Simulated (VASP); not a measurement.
# Li6Ce3P6Br in VASP: single point with PBE+D3(BJ)

Aim: the single point of Li6Ce3P6Br with PBE+D3(BJ).

Everything below comes from runs of VASP 6.6.1. Logs are shortened: lines on timing, memory, paths and dates and some standing lists are left out, and cuts for length are marked.

### Step 1. The cell of the first run

The cell holds a slab with vacuum, 16 atoms: a = 7.195 Å, b = 6.644 Å, c = 16.154 Å, α = 90.00°, β = 90.00°, γ = 90.00°.

### Step 2. Single point, PBE+D3(BJ)

File INCAR:

```
ALGO = Normal
EDIFF = 1E-7
ENCUT = 520
GGA = PE
ISIF = 2
ISMEAR = -1
IVDW = 12
LASPH = T
LCHARG = F
LREAL = Auto
LWAVE = F
NBANDS = 60
NELM = 100
PREC = Accurate
SIGMA = 0.15
```

File KPOINTS:

```
k-points
0
Gamma
  2 2 1
```

File POSCAR:

```
Li6Ce3P6Br
1.0
    7.1953020000      0.0000000000      0.0000000000
    0.0000000000      6.6444700000      0.0000000000
    0.0000000000      0.0000000000     16.1542090000
Li Ce P Br
6 3 6 1
Direct
    0.6666667000      0.6214786000      0.0619034000
    0.3333333000      0.3785214000      0.0619034000
    0.1424689336      0.6119190850      0.1772402733
    0.8319750342      0.3721610049      0.1831501988
    0.6492459772      0.6019530305      0.2970033799
    0.3529288346      0.3787679347      0.2946213501
    0.0000000000      0.0000000000      0.0619034000
    0.5042858094      0.0099206338      0.1804121002
   -0.0066643653      0.0064268296      0.3052999968
    0.6666667000      0.2311545000      0.0619034000
    0.3333333000      0.7688455000      0.0619034000
    0.1582797660      0.2332737179      0.1817800257
    0.8346136290      0.7670623070      0.1827107577
    0.6727132596      0.2273344868      0.3080759710
    0.3196858359      0.7489900661      0.2929956605
    0.2107236734      0.7968972455      0.4377044215
```

Potentials or basis: VASP PAW PBE potentials, release 64 (Li_sv, Ce, P, Br).

On the command line:

```console
$ cat potpaw_PBE.64/Li_sv/POTCAR potpaw_PBE.64/Ce/POTCAR potpaw_PBE.64/P/POTCAR potpaw_PBE.64/Br/POTCAR > POTCAR
$ mpirun -np 1 vasp_std > vasp.out
```

OUTCAR:

```text
EDIFF = 1E-7
   ENCUT = 520
   GGA = PE
   ISIF = 2
   ISMEAR = -1
   IVDW = 12
   LASPH = T
   LREAL = Auto
   NELM = 100
   PREC = Accurate
 IVDW          = 12

 ion  position               nearest neighbor table
   1  0.667  0.621  0.062-  13 2.49  11 2.59  10 2.59
   2  0.333  0.379  0.062-  12 2.50  10 2.59  11 2.59
   3  0.142  0.612  0.177-  15 2.44  13 2.44  12 2.52  11 2.54
   4  0.832  0.372  0.183-  10 2.48  14 2.51  12 2.52  13 2.62
   5  0.649  0.602  0.297-  14 2.50  13 2.53  15 2.57   6 2.60
   6  0.353  0.379  0.295-  15 2.47  12 2.49  14 2.52   5 2.60
   7  0.000  0.000  0.062-  12 2.73  13 2.76  10 2.85  11 2.85
   8  0.504  0.010  0.180-  10 2.68  11 2.78  14 2.79  15 2.84  13 2.87  12 2.90
   9  0.993  0.006  0.305-  14 2.73  12 2.77  13 2.78  15 2.91
  10  0.667  0.231  0.062-   4 2.48   2 2.59   1 2.59   8 2.68   7 2.85
  11  0.333  0.769  0.062-   3 2.54   1 2.59   2 2.59   8 2.78   7 2.85
  12  0.158  0.233  0.182-   6 2.49   2 2.50   3 2.52   4 2.52   7 2.73   9 2.77   8 2.90
  13  0.835  0.767  0.183-   3 2.44   1 2.49   5 2.53   4 2.62   7 2.76   9 2.78   8 2.87
  14  0.673  0.227  0.308-   5 2.50   4 2.51   6 2.52   9 2.73   8 2.79
  15  0.320  0.749  0.293-   3 2.44   6 2.47  16 2.49   5 2.57   8 2.84   9 2.91
  16  0.211  0.797  0.438-  15 2.49

  LATTYP: Found a simple orthorhombic cell.
 ALAT       =     6.6444700000
 B/A-ratio  =     1.0829008183
 C/A-ratio  =     2.4312261174

  Lattice vectors:

 A1 = (   0.0000000000,  -6.6444700000,   0.0000000000)
 A2 = (   7.1953020000,   0.0000000000,   0.0000000000)
 A3 = (   0.0000000000,   0.0000000000,  16.1542090000)

Analysis of symmetry for initial positions (statically):
=====================================================================
 Subroutine PRICEL returns:
 Original cell was already a primitive cell.

 Routine SETGRP: Setting up the symmetry group for a
 simple orthorhombic supercell.

 Subroutine GETGRP returns: Found  1 space group operations
 (whereof  1 operations were pure point group operations)
 out of a pool of  8 trial point group operations.

The static configuration has the point symmetry C_1 .

Analysis of symmetry for dynamics (positions and initial velocities):
=====================================================================
 Subroutine PRICEL returns:
 Original cell was already a primitive cell.

 Routine SETGRP: Setting up the symmetry group for a
 simple orthorhombic supercell.

 Subroutine GETGRP returns: Found  1 space group operations
 (whereof  1 operations were pure point group operations)
 out of a pool of  8 trial point group operations.

The dynamic configuration has the point symmetry C_1 .

 Subroutine INISYM returns: Found  1 space group operations
 (whereof  1 operations are pure point group operations),
 and found     1 'primitive' translations

----------------------------------------------------------------------------------------

                                     Primitive cell

  volume of cell :     772.3161

  direct lattice vectors                    reciprocal lattice vectors
     7.195302000  0.000000000  0.000000000     0.138979573  0.000000000  0.000000000
     0.000000000  6.644470000  0.000000000     0.000000000  0.150501093  0.000000000
     0.000000000  0.000000000 16.154209000     0.000000000  0.000000000  0.061903371

  length of vectors
     7.195302000  6.644470000 16.154209000     0.138979573  0.150501093  0.061903371

  position of ions in fractional coordinates (direct lattice)
     0.666666700  0.621478600  0.061903400
     0.333333300  0.378521400  0.061903400
     0.142468934  0.611919085  0.177240273
     0.831975034  0.372161005  0.183150199
     0.649245977  0.601953030  0.297003380
     0.352928835  0.378767935  0.294621350
[... 8 lines left out ...]
     0.319685836  0.748990066  0.292995660
     0.210723673  0.796897245  0.437704422

  ion indices of the primitive-cell ions
   primitive index   ion index
                 1           1
                 2           2
                 3           3
                 4           4
                 5           5
                 6           6
[... 8 lines left out ...]
                15          15
                16          16

----------------------------------------------------------------------------------------

 KPOINTS: k-points

Automatic generation of k-mesh.
 Grid dimensions read from file:
 generate k-points for:    2    2    1

 Generating k-lattice:

  Cartesian coordinates                     Fractional coordinates (reciprocal lattice)
     0.069489787  0.000000000  0.000000000     0.500000000  0.000000000  0.000000000
     0.000000000  0.075250547  0.000000000     0.000000000  0.500000000  0.000000000
     0.000000000  0.000000000  0.061903371     0.000000000  0.000000000  1.000000000

  Length of vectors
     0.069489787  0.075250547  0.061903371

  Shift w.r.t. Gamma in fractional coordinates (k-lattice)
     0.000000000  0.000000000  0.000000000

 Subroutine IBZKPT returns following result:
 ===========================================

 Found      4 irreducible k-points:

 Following reciprocal coordinates:
            Coordinates               Weight
  0.000000  0.000000  0.000000      1.000000
  0.500000  0.000000  0.000000      1.000000
  0.000000  0.500000  0.000000      1.000000
  0.500000  0.500000  0.000000      1.000000
   k-points           NKPTS =      4   k-points in BZ     NKDIM =      4   number of bands    NBANDS=     60
   number of dos      NEDOS =    301   number of ions     NIONS =     16
   total plane-waves  NPLWV = 324000
   dimension x,y,z NGX =    54 NGY =   50 NGZ =  120
   dimension x,y,z NGXF=   108 NGYF=  100 NGZF=  240
   ions per type =               6   3   6   1
   NGX,Y,Z   is equivalent  to a cutoff of  12.48, 12.51, 12.35 a.u.
   NGXF,Y,Z  is equivalent  to a cutoff of  24.95, 25.02, 24.70 a.u.
 SYSTEM =  unknown system
   PREC   = accura    normal or accurate (medium, high low for compatibility)
   ISTART =      0    job   : 0-new  1-cont  2-samecut
   ICHARG =      2    charge: 1-file 2-atom 10-const
   ISPIN  =      1    spin polarized calculation?
   LNONCOLLINEAR =      F non collinear calculations
   LSORBIT =      F    spin-orbit coupling
   LASPH  =      T    aspherical Exc in radial PAW
   ENCUT  =  520.0 eV  38.22 Ry    6.18 a.u.  13.38 12.35 30.04*2*pi/ulx,y,z
   NELM   =    100;   NELMIN=  2; NELMDL= -5     # of ELM steps
   EDIFF  = 0.1E-06   stopping-criterion for ELM
   LREAL  =      T    real-space projection
   EDIFFG = 0.1E-05   stopping-criterion for IOM
   NSW    =      0    number of steps for IOM
   IBRION =     -1    ionic relax: 0-MD 1-quasi-New 2-CG
   NFREE  =      0    steps in history (QN), initial steepest desc. (CG)
   ISIF   =      2    stress and relaxation
   ISYM   =      2    0-nonsym 1-usesym 2-fastsym
   POTIM  = 0.5000    time-step for ionic-motion
   TEBEG  =    0.0;   TEEND  =   0.0 temperature during run
   PSTRESS=    0.0 pullay stress
   NELECT =      91.0000    total number of electrons
   NUPDOWN=      -1.0000    fix difference up-down
   EMIN   =  10.00;   EMAX   =-10.00  energy-range for DOS
   EFERMI =   0.00;   METHOD = LEGACY
   ISMEAR =    -1;   SIGMA  =   0.15  broadening in eV -4-tet -1-fermi 0-gaus
   EFERMI_NEDOS =   21; number of points for ismear=-14 and -15
   IALGO  =     38    algorithm
   IMIX   =      4    mixing-type and parameters
     AMIX     =   0.40;   BMIX     =  1.00
     AMIX_MAG =   1.60;   BMIX_MAG =  1.00
  volume/ion in A,a.u.               =      48.27       325.74
  Fermi-wavevector in a.u.,A,eV,Ry     =   0.802584  1.516663  8.764062  0.644140
  Thomas-Fermi vector in A             =   1.910289
   LORBIT       =      0    0 simple, 1 ext, 2 COOP (PROOUT), +10 PAW based schemes
   GGA     = PE    functional components
   LHFCALC =     F    Hartree Fock is set to
   AEXX    =    0.0000 exact exchange contribution
   IVDW    =    12    specifies the selected vdW correction
   LEPSILON=     F    determine dielectric tensor
   LRPA    =     F    only Hartree local field effects (RPA)
 non-spin polarized calculation
  energy-cutoff  :      520.00
  volume of cell :      772.32
 maximum number of plane-waves:     20835
 NGX is ok and might be reduce to    54
   NGX = 27   NGY = 25   NGZ = 61

 number of electron      90.9999970 magnetization

 Free energy of the ion-electron system (eV)
  ---------------------------------------------------
  ext. energy  EPLUGINS =         0.00000000
  ---------------------------------------------------
  free energy    TOTEN  =       -74.14570287 eV

  energy without entropy =      -73.28343082  energy(sigma->0) =      -73.71456685

 E-fermi :  -0.2838     XC(G=0):  -4.7934

 val. band max:       -0.6832277860   @ k =   0.0000   0.0000   0.0000
 cond. band min:       0.0248441932   @ k =   0.0000   0.0000   0.0000
 fundamental gap:      0.7080719792
 Fermi energy:        -0.2837557141

 k-point     1 :       0.0000    0.0000    0.0000
  band No.  band energies     occupation
      1     -46.3601      2.00000
      2     -46.3306      2.00000
      3     -46.3079      2.00000
      4     -46.2069      2.00000
      5     -45.4396      2.00000
      6     -45.2850      2.00000
[... 49 lines left out ...]
     56       0.2828      0.04475
     57       0.3163      0.03595

 k-point     2 :       0.5000    0.0000    0.0000
  band No.  band energies     occupation
      1     -46.3601      2.00000
      2     -46.3306      2.00000
      3     -46.3079      2.00000
      4     -46.2069      2.00000
      5     -45.4396      2.00000
      6     -45.2850      2.00000
[... 49 lines left out ...]
     56       0.3001      0.03997
     57       0.3061      0.03844

 k-point     3 :       0.0000    0.5000    0.0000
  band No.  band energies     occupation
      1     -46.3601      2.00000
      2     -46.3306      2.00000
      3     -46.3079      2.00000
      4     -46.2069      2.00000
      5     -45.4396      2.00000
      6     -45.2850      2.00000
[... 49 lines left out ...]
     56       0.3023      0.03941
     57       0.3127      0.03682

 k-point     4 :       0.5000    0.5000    0.0000
  band No.  band energies     occupation
      1     -46.3601      2.00000
      2     -46.3306      2.00000
      3     -46.3079      2.00000
      4     -46.2069      2.00000
      5     -45.4396      2.00000
      6     -45.2850      2.00000
[... 49 lines left out ...]
     56       0.2877      0.04335
     57       0.2950      0.04133
 [bands above 57 left out]

------------------------ aborting loop because EDIFF is reached ----------------------------------------

 Edisp (eV)   -3.44048

 E8    (eV) :    -1.5784

  FORCE on cell =-STRESS in cart. coord.  units (eV):
  Direction    XX          YY          ZZ          XY          YZ          ZX
  --------------------------------------------------------------------------------------
  -------------------------------------------------------------------------------------
  Total      -3.94030    -2.60007    -0.45603     5.17227    -0.03427     0.20220
  in kB      -8.17418    -5.39387    -0.94604    10.72993    -0.07109     0.41946
  external pressure =       -4.84 kB  Pullay stress =        0.00 kB

 VOLUME and BASIS-vectors are now :
 -----------------------------------------------------------------------------
  energy-cutoff  :      520.00
  volume of cell :      772.32
      direct lattice vectors                 reciprocal lattice vectors
     7.195302000  0.000000000  0.000000000     0.138979573  0.000000000  0.000000000
     0.000000000  6.644470000  0.000000000     0.000000000  0.150501093  0.000000000
     0.000000000  0.000000000 16.154209000     0.000000000  0.000000000  0.061903371

 POSITION                                       TOTAL-FORCE (eV/Angst)
 -----------------------------------------------------------------------------------
      4.79687      4.12940      1.00000        -0.433385     -0.337658      0.107004
      2.39843      2.51507      1.00000         0.436380      0.348162      0.060287
      1.02511      4.06588      2.86318        -0.016807      0.013150     -0.006278
      5.98631      2.47281      2.95865        -0.014005      0.011506      0.001997
      4.67152      3.99966      4.79785         0.014539      0.003991     -0.004880
      2.53943      2.51671      4.75937         0.027663      0.004676      0.005834
[... 8 lines left out ...]
      2.30024      4.97664      4.73311        -0.008926      0.022300      0.077861
      1.51622      5.29496      7.07077         0.046938     -0.012403     -0.084661
 -----------------------------------------------------------------------------------
    total drift:                                0.000798     -0.000188     -0.005938

  FREE ENERGIE OF THE ION-ELECTRON SYSTEM (eV)
  ---------------------------------------------------
  free  energy   TOTEN  =       -77.5861819573 eV

  energy  without entropy=      -76.7239099052  energy(sigma->0) =      -77.15504593
```

Wall time 13 min (1 thread of AMD EPYC 7R13 (Zen 3), shared host); peak memory 0.71 GiB.

What came out:

```
Free energy                : -77.5862 eV
Largest force              : 0.679 eV/Å
Band gap on the k mesh     : zero (an odd number of electrons rules out a gap without spin polarisation)
Dispersion energy per atom : -0.215 eV
```

Forces in eV/Å, atoms in the order of the input:
```
Li  -0.433 -0.338  0.107
Li   0.436  0.348  0.060
Li  -0.017  0.013 -0.006
Li  -0.014  0.012  0.002
Li   0.015  0.004 -0.005
Li   0.028  0.005  0.006
Ce  -0.110  0.003  0.016
Ce   0.033  0.016  0.030
Ce  -0.041 -0.030  0.002
P    0.512  0.118 -0.431
P   -0.428 -0.150  0.210
P   -0.016 -0.008  0.014
P    0.001  0.006 -0.007
P   -0.002 -0.009  0.008
P   -0.009  0.022  0.078
Br   0.047 -0.012 -0.085
```

Caveat: the k points lie up to 0.47 Å⁻¹ apart, too coarse for converged energies and pressures of a metal; the cutoff is under 1.25 times the usual one of these potentials, so pressure, stress and relaxed cells hold a basis-set (Pulay) error; the highest band is partly filled, so the run has too few bands; there is no dipole correction, which matters where the two faces differ; spin-orbit coupling is left out, which moves the levels of the heavy elements; an odd number of electrons without spin polarisation forces a metal; a magnetic or distorted state may lie lower; the run has no spin polarisation; semilocal functionals describe open f shells poorly, which spoils levels, moments and volumes.

The gap in the log of VASP goes by the Fermi energy; the results here count the filled bands.